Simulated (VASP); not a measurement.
# LuSe (Fm-3m) in VASP: further runs

Runs on LuSe. Level: PBEsol. Tasks: relaxation of the atoms.

Everything below comes from runs of VASP 6.6.1. Logs are shortened: lines on timing, memory, paths and dates and some standing lists are left out, and cuts for length are marked.

## Step 1: The cell of the first run

The structure is cubic, space group Fm-3m (No. 225). Conventional cell: a = 4.846 Å, b = 4.846 Å, c = 4.846 Å, α = 90.00°, β = 90.00°, γ = 90.00°. Within 3.2 Å of Lu (site symmetry m-3m) lie 6 Se at 2.42 Å. Se (site symmetry m-3m) has 6 Lu at 2.42 Å within 3.2 Å.

## Step 2: Relaxation of the atoms, PBEsol

INCAR reads:

```
PREC = Accurate
ENCUT = 520
EDIFF = 1E-7
ISMEAR = -1
SIGMA = 0.05
LREAL = F
LASPH = T
NELM = 100
ALGO = Normal
ISIF = 2
LWAVE = F
LCHARG = F
GGA = PS
IBRION = 2
NSW = 50
EDIFFG = -0.01
```

KPOINTS reads:

```
Automatic mesh
0
Gamma
  11 11 11
```

POSCAR reads:

```
LuSe
1.0
    0.0000000000      2.4231042284      2.4231042284
    2.4231042284      0.0000000000      2.4231042284
    2.4231042284      2.4231042284      0.0000000000
Lu Se
1 1
Direct
    0.0000000000      0.0000000000      0.0000000000
    0.5000000000      0.5000000000      0.5000000000
```

Potentials or basis: VASP PAW PBE potentials, release 64 (Lu, Se).

Launch:

```sh
$ cat potpaw_PBE.64/Lu/POTCAR potpaw_PBE.64/Se/POTCAR > POTCAR
$ mpirun -np 1 vasp_std > vasp.out
```

OUTCAR:

```text
PREC = Accurate
   ENCUT = 520
   EDIFF = 1E-7
   ISMEAR = -1
   LREAL = F
   LASPH = T
   NELM = 100
   ISIF = 2
   GGA = PS
   IBRION = 2
   NSW = 50
   EDIFFG = -0.01

 ion  position               nearest neighbor table
   1  0.000  0.000  0.000-   2 2.42   2 2.42   2 2.42   2 2.42   2 2.42   2 2.42
   2  0.500  0.500  0.500-   1 2.42   1 2.42   1 2.42   1 2.42   1 2.42   1 2.42

  LATTYP: Found a face centered cubic cell.
 ALAT       =     4.8462084568

  Lattice vectors:

 A1 = (   0.0000000000,   2.4231042284,   2.4231042284)
 A2 = (   2.4231042284,   0.0000000000,   2.4231042284)
 A3 = (   2.4231042284,   2.4231042284,   0.0000000000)

Analysis of symmetry for initial positions (statically):
=====================================================================
 Subroutine PRICEL returns:
 Original cell was already a primitive cell.

 Routine SETGRP: Setting up the symmetry group for a
 face centered cubic supercell.

 Subroutine GETGRP returns: Found 48 space group operations
 (whereof 48 operations were pure point group operations)
 out of a pool of 48 trial point group operations.

The static configuration has the point symmetry O_h .

Analysis of symmetry for dynamics (positions and initial velocities):
=====================================================================
 Subroutine PRICEL returns:
 Original cell was already a primitive cell.

 Routine SETGRP: Setting up the symmetry group for a
 face centered cubic supercell.

 Subroutine GETGRP returns: Found 48 space group operations
 (whereof 48 operations were pure point group operations)
 out of a pool of 48 trial point group operations.

The dynamic configuration has the point symmetry O_h .

 Subroutine INISYM returns: Found 48 space group operations
 (whereof 48 operations are pure point group operations),
 and found     1 'primitive' translations

----------------------------------------------------------------------------------------

                                     Primitive cell

  volume of cell :      28.4542

  direct lattice vectors                    reciprocal lattice vectors
     0.000000000  2.423104228  2.423104228    -0.206346881  0.206346881  0.206346881
     2.423104228  0.000000000  2.423104228     0.206346881 -0.206346881  0.206346881
     2.423104228  2.423104228  0.000000000     0.206346881  0.206346881 -0.206346881

  length of vectors
     3.426786863  3.426786863  3.426786863     0.357403282  0.357403282  0.357403282

  position of ions in fractional coordinates (direct lattice)
     0.000000000  0.000000000  0.000000000
     0.500000000  0.500000000  0.500000000

  ion indices of the primitive-cell ions
   primitive index   ion index
                 1           1
                 2           2

----------------------------------------------------------------------------------------

 KPOINTS: Automatic mesh

Automatic generation of k-mesh.
 Grid dimensions read from file:
 generate k-points for:   11   11   11

 Generating k-lattice:

  Cartesian coordinates                     Fractional coordinates (reciprocal lattice)
    -0.018758807  0.018758807  0.018758807     0.090909091  0.000000000  0.000000000
     0.018758807 -0.018758807  0.018758807     0.000000000  0.090909091  0.000000000
     0.018758807  0.018758807 -0.018758807     0.000000000  0.000000000  0.090909091

  Length of vectors
     0.032491207  0.032491207  0.032491207

  Shift w.r.t. Gamma in fractional coordinates (k-lattice)
     0.000000000  0.000000000  0.000000000

 Subroutine IBZKPT returns following result:
 ===========================================

 Found     56 irreducible k-points:

 Following reciprocal coordinates:
            Coordinates               Weight
  0.000000  0.000000  0.000000      1.000000
  0.090909  0.000000  0.000000      8.000000
  0.181818  0.000000  0.000000      8.000000
  0.272727  0.000000  0.000000      8.000000
  0.363636  0.000000  0.000000      8.000000
  0.454545  0.000000  0.000000      8.000000
[... 16 lines left out ...]
 -0.272727  0.181818  0.000000     24.000000
 -0.181818  0.181818  0.000000     12.000000
 [... further k-points ...]
   k-points           NKPTS =     56   k-points in BZ     NKDIM =     56   number of bands    NBANDS=     19
   number of dos      NEDOS =    301   number of ions     NIONS =      2
   total plane-waves  NPLWV =  21952
   dimension x,y,z NGX =    28 NGY =   28 NGZ =   28
   dimension x,y,z NGXF=    56 NGYF=   56 NGZF=   56
   ions per type =               1   1
   NGX,Y,Z   is equivalent  to a cutoff of  13.58, 13.58, 13.58 a.u.
   NGXF,Y,Z  is equivalent  to a cutoff of  27.17, 27.17, 27.17 a.u.
 SYSTEM =  unknown system
   PREC   = accura    normal or accurate (medium, high low for compatibility)
   ISTART =      0    job   : 0-new  1-cont  2-samecut
   ICHARG =      2    charge: 1-file 2-atom 10-const
   ISPIN  =      1    spin polarized calculation?
   LNONCOLLINEAR =      F non collinear calculations
   LSORBIT =      F    spin-orbit coupling
   LASPH  =      T    aspherical Exc in radial PAW
   ENCUT  =  520.0 eV  38.22 Ry    6.18 a.u.   6.37  6.37  6.37*2*pi/ulx,y,z
   NELM   =    100;   NELMIN=  2; NELMDL= -5     # of ELM steps
   EDIFF  = 0.1E-06   stopping-criterion for ELM
   LREAL  =      F    real-space projection
   EDIFFG = -.1E-01   stopping-criterion for IOM
   NSW    =     50    number of steps for IOM
   IBRION =      2    ionic relax: 0-MD 1-quasi-New 2-CG
   NFREE  =      1    steps in history (QN), initial steepest desc. (CG)
   ISIF   =      2    stress and relaxation
   ISYM   =      2    0-nonsym 1-usesym 2-fastsym
   POTIM  = 0.5000    time-step for ionic-motion
   TEBEG  =    0.0;   TEEND  =   0.0 temperature during run
   PSTRESS=    0.0 pullay stress
   NELECT =      31.0000    total number of electrons
   NUPDOWN=      -1.0000    fix difference up-down
   EMIN   =  10.00;   EMAX   =-10.00  energy-range for DOS
   EFERMI =   0.00;   METHOD = LEGACY
   ISMEAR =    -1;   SIGMA  =   0.05  broadening in eV -4-tet -1-fermi 0-gaus
   EFERMI_NEDOS =   21; number of points for ismear=-14 and -15
   IALGO  =     38    algorithm
   IMIX   =      4    mixing-type and parameters
     AMIX     =   0.40;   BMIX     =  1.00
     AMIX_MAG =   1.60;   BMIX_MAG =  1.00
  volume/ion in A,a.u.               =      14.23        96.01
  Fermi-wavevector in a.u.,A,eV,Ry     =   1.684535  3.183309 38.608671  2.837657
  Thomas-Fermi vector in A             =   2.767540
   LORBIT       =      0    0 simple, 1 ext, 2 COOP (PROOUT), +10 PAW based schemes
   GGA     = PS    functional components
   LHFCALC =     F    Hartree Fock is set to
   AEXX    =    0.0000 exact exchange contribution
   IVDW    =     0    specifies the selected vdW correction
   LEPSILON=     F    determine dielectric tensor
   LRPA    =     F    only Hartree local field effects (RPA)
 conjugate gradient relaxation of ions
 non-spin polarized calculation
  energy-cutoff  :      520.00
  volume of cell :       28.45
 maximum number of plane-waves:       781
 NGX is ok and might be reduce to    28
   NGX = 13   NGY = 13   NGZ = 13

 number of electron      31.0000006 magnetization

 Free energy of the ion-electron system (eV)
  ---------------------------------------------------
  ext. energy  EPLUGINS =         0.00000000
  ---------------------------------------------------
  free energy    TOTEN  =        -9.10204525 eV

  energy without entropy =       -9.09620043  energy(sigma->0) =       -9.09912284

 E-fermi :   8.8975     XC(G=0): -13.5607

 val. band max:        8.8419294060   @ k =  -0.3636   0.4545   0.1818
 cond. band min:       8.9696373280   @ k =  -0.4545   0.3636   0.1818
 fundamental gap:      0.1277079219
 Fermi energy:         8.8974977582

 k-point     1 :       0.0000    0.0000    0.0000
  band No.  band energies     occupation
      1     -47.4785      2.00000
      2     -18.2200      2.00000
      3     -18.2200      2.00000
      4     -18.2200      2.00000
      5      -8.8333      2.00000
      6       2.9903      2.00000
[... 11 lines left out ...]
     18       7.9922      2.00000
     19       9.6187      0.00000

 k-point     2 :       0.0909    0.0000    0.0000
  band No.  band energies     occupation
      1     -47.4747      2.00000
      2     -18.3196      2.00000
      3     -18.2240      2.00000
      4     -18.2240      2.00000
      5      -8.6024      2.00000
      6       2.9094      2.00000
[... 11 lines left out ...]
     18       8.6598      1.98290
     19      10.6773      0.00000

 k-point     3 :       0.1818    0.0000    0.0000
  band No.  band energies     occupation
      1     -47.4643      2.00000
      2     -18.5716      2.00000
      3     -18.2348      2.00000
      4     -18.2348      2.00000
      5      -7.9685      2.00000
      6       2.5317      2.00000
[... 11 lines left out ...]
     18       9.1240      0.02134
     19      12.6798      0.00000

 k-point     4 :       0.2727    0.0000    0.0000
  band No.  band energies     occupation
      1     -47.4507      2.00000
      2     -18.8740      2.00000
      3     -18.2487      2.00000
      4     -18.2487      2.00000
      5      -7.0746      2.00000
      6       1.5253      2.00000
[... 11 lines left out ...]
     18      10.0784      0.00000
     19      14.9627      0.00000

 k-point     5 :       0.3636    0.0000    0.0000
  band No.  band energies     occupation
      1     -47.4382      2.00000
      2     -19.1297      2.00000
      3     -18.2613      2.00000
      4     -18.2613      2.00000
      5      -6.1142      2.00000
      6       0.2654      2.00000
[... 11 lines left out ...]
     18      11.3907      0.00000
     19      15.4948      0.00000
[... 334 lines left out ...]
      2     -19.1525      2.00000
      3     -18.4638      2.00000
      4     -18.3310      2.00000
      5      -5.8178      2.00000
      6       0.1309      2.00000
[... 11 lines left out ...]
     18      12.8716      0.00000
     19      14.9537      0.00000

 k-point    22 :      -0.3636    0.1818    0.0000
  band No.  band energies     occupation
      1     -47.4259      2.00000
      2     -19.1154      2.00000
      3     -18.4938      2.00000
      4     -18.2924      2.00000
      5      -5.8475      2.00000
      6       0.1037      2.00000
[... 11 lines left out ...]
     18      12.0097      0.00000
     19      15.0410      0.00000

 k-point    23 :      -0.2727    0.1818    0.0000
  band No.  band energies     occupation
      1     -47.4344      2.00000
      2     -18.9939      2.00000
      3     -18.4817      2.00000
      4     -18.2531      2.00000
      5      -6.2848      2.00000
      6       0.5518      2.00000
[... 11 lines left out ...]
     18      12.9596      0.00000
     19      13.4736      0.00000

 k-point    24 :      -0.1818    0.1818    0.0000
  band No.  band energies     occupation
      1     -47.4460      2.00000
      2     -18.8347      2.00000
      3     -18.4145      2.00000
      4     -18.2255      2.00000
      5      -6.9344      2.00000
      6       1.3131      2.00000
[... 11 lines left out ...]
     18      11.4692      0.00000
     19      12.2707      0.00000

 [... further k-points ...]

------------------------ aborting loop because EDIFF is reached ----------------------------------------

  FORCE on cell =-STRESS in cart. coord.  units (eV):
  Direction    XX          YY          ZZ          XY          YZ          ZX
  --------------------------------------------------------------------------------------
  -------------------------------------------------------------------------------------
  Total       16.3898336     16.3898336     16.3898336      0.0000000      0.0000000      0.0000000
  in kB      922.8664219    922.8664219    922.8664219      0.0000000      0.0000000      0.0000000
  external PRESSURE =     922.8664219 kB  Pullay stress =       0.0000000 kB

 VOLUME and BASIS-vectors are now :
 -----------------------------------------------------------------------------
  energy-cutoff  :      520.00
  volume of cell :       28.45
      direct lattice vectors                 reciprocal lattice vectors
     0.000000000  2.423104228  2.423104228    -0.206346881  0.206346881  0.206346881
     2.423104228  0.000000000  2.423104228     0.206346881 -0.206346881  0.206346881
     2.423104228  2.423104228  0.000000000     0.206346881  0.206346881 -0.206346881

 POSITION                                       TOTAL-FORCE (eV/Angst)
 -----------------------------------------------------------------------------------
      0.00000      0.00000      0.00000        -0.000000      0.000000     -0.000000
      2.42310      2.42310      2.42310         0.000000     -0.000000      0.000000
 -----------------------------------------------------------------------------------
    total drift:                               -0.000000     -0.000000      0.000000

  FREE ENERGIE OF THE ION-ELECTRON SYSTEM (eV)
  ---------------------------------------------------
  free  energy   TOTEN  =        -9.1020452500 eV

  energy  without entropy=       -9.0962004270  energy(sigma->0) =       -9.09912284

 reached required accuracy - stopping structural energy minimisation
```

It took 41 s on 1 thread of Intel Xeon Platinum 8259CL at 2.50GHz (Skylake/Cascade Lake), shared host; peak memory 0.19 GiB.

What came out:

```
Free energy             : -9.1020 eV
Pressure after relaxing : 92.3 GPa
Band gap on the k mesh  : zero (an odd number of electrons rules out a gap without spin polarisation)
```

Final structure:
```
CELL_PARAMETERS angstrom
0.00000 2.42310 2.42310
2.42310 0.00000 2.42310
2.42310 2.42310 0.00000
ATOMIC_POSITIONS crystal
Lu 0.00000 0.00000 0.00000
Se 0.50000 0.50000 0.50000
```

Caveat: the relaxation stopped at its first step, so nothing moved; the PAW data sets were made with another functional, which shifts forces and pressure a little; spin-orbit coupling is left out, which moves the levels of the heavy elements.

[end of part 1 of 2]
